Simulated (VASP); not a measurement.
# TePb2Se in VASP: single point with PBE

Aim: the single point of TePb2Se with PBE.

Program: VASP 6.6.1. These are calculated values, not measurements. Logs are shortened: lines on timing, memory, paths and dates and some standing lists are left out, and cuts for length are marked.

## 1. The cell of the first run

The cell holds a slab with vacuum, 4 atoms: a = 4.485 Å, b = 4.538 Å, c = 29.771 Å, α = 90.00°, β = 90.00°, γ = 90.00°.

## 2. Single point, PBE (uniaxial strain)

Input file INCAR:

```
PREC = Accurate ; ENCUT = 520
EDIFF = 1E-6 ; ISMEAR = 0
SIGMA = 0.01 ; LREAL = F
LASPH = T ; NELM = 80
ALGO = Normal ; ISIF = 2
LWAVE = F ; LCHARG = T
LDIPOL = T ; IDIPOL = 3
DIPOL = 0.5 0.5 0.317 ; GGA = PE
LELF = T ; LVHAR = T
LVACPOTAV = T ; NBANDS = 28
```

Input file KPOINTS:

```
Automatic mesh
0
Gamma
  6 6 1
```

Input file POSCAR:

```
TePb2Se
1.0
    4.4848777992      0.0000000000      0.0000000000
    0.0000000000      4.5378677509      0.0000000000
    0.0000000000      0.0000000000     29.7710141768
Pb Te Se
2 1 1
Direct
    0.0203753260      0.0000000000      0.3611429305
    0.4875576507      0.5000000000      0.2702376162
    0.5310993727      0.5000000000      0.3719924080
    0.0439036506      0.0000000000      0.2661358123
```

Potentials or basis: VASP PAW PBE potentials, release 64 (Pb_d, Te, Se).

Started as:

```
> cat potpaw_PBE.64/Pb_d/POTCAR potpaw_PBE.64/Te/POTCAR potpaw_PBE.64/Se/POTCAR > POTCAR
> mpirun -np 1 vasp_std > vasp.out
```

OUTCAR:

```text
PREC = Accurate
   ENCUT = 520
   EDIFF = 1E-6
   ISMEAR = 0
   LREAL = F
   LASPH = T
   NELM = 80
   ISIF = 2
   GGA = PE

 ion  position               nearest neighbor table
   1  0.020  0.000  0.361-   4 2.83   3 3.17   3 3.17   3 3.24   3 3.24   2 4.11   2 4.11
   2  0.488  0.500  0.270-   4 3.02   4 3.02   3 3.04   4 3.37   4 3.37   1 4.11   1 4.11
   3  0.531  0.500  0.372-   2 3.04   1 3.17   1 3.17   1 3.24   1 3.24
   4  0.044  0.000  0.266-   1 2.83   2 3.02   2 3.02   2 3.37   2 3.37

  LATTYP: Found a simple orthorhombic cell.
 ALAT       =     4.4848777992
 B/A-ratio  =     1.0118152498
 C/A-ratio  =     6.6380881508

  Lattice vectors:

 A1 = (   4.4848777992,   0.0000000000,   0.0000000000)
 A2 = (   0.0000000000,   4.5378677509,   0.0000000000)
 A3 = (   0.0000000000,   0.0000000000,  29.7710141768)

Analysis of symmetry for initial positions (statically):
=====================================================================
 Subroutine PRICEL returns:
 Original cell was already a primitive cell.

 Routine SETGRP: Setting up the symmetry group for a
 simple orthorhombic supercell.

 Subroutine GETGRP returns: Found  2 space group operations
 (whereof  2 operations were pure point group operations)
 out of a pool of  8 trial point group operations.

The static configuration has the point symmetry C_1h.

Analysis of symmetry for dynamics (positions and initial velocities):
=====================================================================
 Subroutine PRICEL returns:
 Original cell was already a primitive cell.

 Routine SETGRP: Setting up the symmetry group for a
 simple orthorhombic supercell.

 Subroutine GETGRP returns: Found  2 space group operations
 (whereof  2 operations were pure point group operations)
 out of a pool of  8 trial point group operations.

The dynamic configuration has the point symmetry C_1h.

 Subroutine INISYM returns: Found  2 space group operations
 (whereof  2 operations are pure point group operations),
 and found     1 'primitive' translations

----------------------------------------------------------------------------------------

                                     Primitive cell

  volume of cell :     605.8932

  direct lattice vectors                    reciprocal lattice vectors
     4.484877799  0.000000000  0.000000000     0.222971516  0.000000000  0.000000000
     0.000000000  4.537867751  0.000000000     0.000000000  0.220367815  0.000000000
     0.000000000  0.000000000 29.771014177     0.000000000  0.000000000  0.033589719

[... 85 lines left out ...]
   ISYM   =      2    0-nonsym 1-usesym 2-fastsym
   POTIM  = 0.5000    time-step for ionic-motion
   TEBEG  =    0.0;   TEEND  =   0.0 temperature during run
   PSTRESS=    0.0 pullay stress
   NELECT =      40.0000    total number of electrons
   NUPDOWN=      -1.0000    fix difference up-down
   EMIN   =  10.00;   EMAX   =-10.00  energy-range for DOS
   EFERMI =   0.00;   METHOD = LEGACY
   ISMEAR =     0;   SIGMA  =   0.01  broadening in eV -4-tet -1-fermi 0-gaus
   EFERMI_NEDOS =   21; number of points for ismear=-14 and -15
   IALGO  =     38    algorithm
   IMIX   =      4    mixing-type and parameters
     AMIX     =   0.40;   BMIX     =  1.00
     AMIX_MAG =   1.60;   BMIX_MAG =  1.00
  volume/ion in A,a.u.               =     151.47      1022.19
  Fermi-wavevector in a.u.,A,eV,Ry     =   0.661652  1.250341  5.956400  0.437783
  Thomas-Fermi vector in A             =   1.734477
   LORBIT       =      0    0 simple, 1 ext, 2 COOP (PROOUT), +10 PAW based schemes
   GGA     = PE    functional components
   LHFCALC =     F    Hartree Fock is set to
   AEXX    =    0.0000 exact exchange contribution
   IVDW    =     0    specifies the selected vdW correction
   LEPSILON=     F    determine dielectric tensor
   LRPA    =     F    only Hartree local field effects (RPA)
 non-spin polarized calculation
 Gauss-broadening in eV      SIGMA  =   0.01
  energy-cutoff  :      520.00
  volume of cell :      605.89
 maximum number of plane-waves:     16392
 NGX is ok and might be reduce to    36
   NGX = 17   NGY = 17   NGZ =111

 dipolmoment           0.000000      0.000000     -0.000215 electrons x Angstroem

 number of electron      40.0000008 magnetization

 dipolmoment           0.000000      0.000000      0.013624 electrons x Angstroem

 Free energy of the ion-electron system (eV)
  ---------------------------------------------------
  ext. energy  EPLUGINS =         0.00000000
  ---------------------------------------------------
  free energy    TOTEN  =       -15.33466436 eV

  energy without entropy =      -15.33466436  energy(sigma->0) =      -15.33466436

 E-fermi :  -2.3256     XC(G=0):  -2.3406

 val. band max:       -2.3940783743   @ k =   0.0000   0.5000   0.0000
 cond. band min:      -1.4193856524   @ k =   0.5000   0.0000   0.0000
 fundamental gap:      0.9746927219
 Fermi energy:        -2.3255603354

 k-point     1 :       0.0000    0.0000    0.0000
  band No.  band energies     occupation
      1     -19.2557      2.00000
      2     -19.2063      2.00000
      3     -19.1985      2.00000
      4     -19.1925      2.00000
      5     -19.1898      2.00000
      6     -19.0413      2.00000
[... 485 lines left out ...]
     27       4.2086      0.00000
     28       4.2286      0.00000

------------------------ aborting loop because EDIFF is reached ----------------------------------------

  FORCE on cell =-STRESS in cart. coord.  units (eV):
  Direction    XX          YY          ZZ          XY          YZ          ZX
  --------------------------------------------------------------------------------------
  -------------------------------------------------------------------------------------
  Total        1.1725657      0.6170134      0.2407241      0.0000000      0.0000000      0.0228607
  in kB        3.1006424      1.6315827      0.6365523      0.0000000      0.0000000      0.0604511
  external PRESSURE =       1.7895925 kB  Pullay stress =       0.0000000 kB

 VOLUME and BASIS-vectors are now :
 -----------------------------------------------------------------------------
  energy-cutoff  :      520.00
  volume of cell :      605.89
      direct lattice vectors                 reciprocal lattice vectors
     4.484877799  0.000000000  0.000000000     0.222971516  0.000000000  0.000000000
     0.000000000  4.537867751  0.000000000     0.000000000  0.220367815  0.000000000
     0.000000000  0.000000000 29.771014177     0.000000000  0.000000000  0.033589719

 POSITION                                       TOTAL-FORCE (eV/Angst)
 -----------------------------------------------------------------------------------
      0.09138      0.00000     10.75159         0.025067      0.000000      0.034777
      2.18664      2.26893      8.04525         0.057261      0.000000     -0.043926
      2.38192      2.26893     11.07459        -0.017433      0.000000      0.057308
      0.19690      0.00000      7.92313        -0.064896      0.000000     -0.048158
 -----------------------------------------------------------------------------------
    total drift:                                0.000010     -0.000000      0.000252

  FREE ENERGIE OF THE ION-ELECTRON SYSTEM (eV)
  ---------------------------------------------------
  free  energy   TOTEN  =       -15.3346643592 eV

  energy  without entropy=      -15.3346643592  energy(sigma->0) =      -15.33466436

 vacuum level on the upper side and lower side of the slab         2.048         1.927
```

OSZICAR:

```text
N       E                     dE             d eps       ncg     rms          rms(c)
DAV:   1     0.353522678918E+03    0.35352E+03   -0.14486E+04  1008   0.103E+03
DAV:   2     0.239935873833E+02   -0.32953E+03   -0.32434E+03  1140   0.292E+02
DAV:   3    -0.142671836063E+02   -0.38261E+02   -0.38054E+02  1132   0.123E+02
DAV:   4    -0.158437897892E+02   -0.15766E+01   -0.15712E+01  1100   0.338E+01
[... 15 lines left out ...]
DAV:  20    -0.153346530884E+02   -0.90068E-05   -0.18818E-07   776   0.180E-03    0.257E-04
DAV:  21    -0.153346597447E+02   -0.66563E-05   -0.13366E-07   736   0.122E-03    0.464E-04
DAV:  22    -0.153346622611E+02   -0.25163E-05   -0.24945E-08   848   0.791E-04    0.155E-04
DAV:  23    -0.153346641527E+02   -0.18917E-05   -0.29045E-08   732   0.520E-04    0.847E-05
DAV:  24    -0.153346643592E+02   -0.20645E-06    0.56262E-09   708   0.255E-04
   1 F= -.15334664E+02 E0= -.15334664E+02  d E =-.640038E-24
```

stdout:

```text
POSCAR found type information on POSCAR PbTeSe
 POSCAR found :  3 types and       4 ions
 scaLAPACK will be used
 LDA part: xc-table for (Slater+PW92), standard interpolation
 POSCAR, INCAR and KPOINTS ok, starting setup
 FFT: planning ... GRIDC
 FFT: planning ... GRID_SOFT
 FFT: planning ... GRID
 WAVECAR not read
 entering main loop
 -----------------------------------------------------------------------------
|                                                                             |
|           W    W    AA    RRRRR   N    N  II  N    N   GGGG   !!!           |
|           W    W   A  A   R    R  NN   N  II  NN   N  G    G  !!!           |
|           W    W  A    A  R    R  N N  N  II  N N  N  G       !!!           |
|           W WW W  AAAAAA  RRRRR   N  N N  II  N  N N  G  GGG   !            |
|           WW  WW  A    A  R   R   N   NN  II  N   NN  G    G                |
|           W    W  A    A  R    R  N    N  II  N    N   GGGG   !!!           |
|                                                                             |
|     Did not find any points to average over, which means that no vacuum     |
|     field-free region was found. Please increase the size of  your cell     |
|     in the dimension of the dipole correction to obtain accurate            |
|     workfunction values.                                                    |
|                                                                             |
 -----------------------------------------------------------------------------
```

It took 6.3 min on 1 thread of Intel Xeon 6975P-C (Granite Rapids), shared host; peak memory 0.78 GiB.

Results:

| Property | Result |
| --- | --- |
| Free energy | -15.3347 eV |
| Largest force | 0.081 eV/Å |
| Band gap on the k mesh | 0.97 eV, indirect (least direct gap 1.14 eV) |
| Ionisation potential of the upper face | 4.44 eV |

Forces on the atoms (eV/Å):
```
Pb   0.025  0.000  0.035
Pb   0.057  0.000 -0.044
Te  -0.017  0.000  0.057
Se  -0.065  0.000 -0.048
```

Levels at points of the mesh, in eV from the valence-band top:
```csv
k point,band 18,band 19,band 20,band 21,band 22,band 23
"(0.00, 0.00, 0.00)",-1.65,-1.48,-0.88,1.83,3.50,3.91
"(0.50, 0.00, 0.00)",-0.82,-0.73,-0.16,0.97,1.44,1.67
"(0.00, 0.50, 0.00)",-0.78,-0.68,0.00,1.16,1.54,1.80
"(0.50, 0.50, 0.00)",-2.98,-1.77,-1.48,2.95,3.15,4.17
```

Caveat: spin-orbit coupling is left out, which as a rule narrows the gap of such compounds by several tenths of an eV.
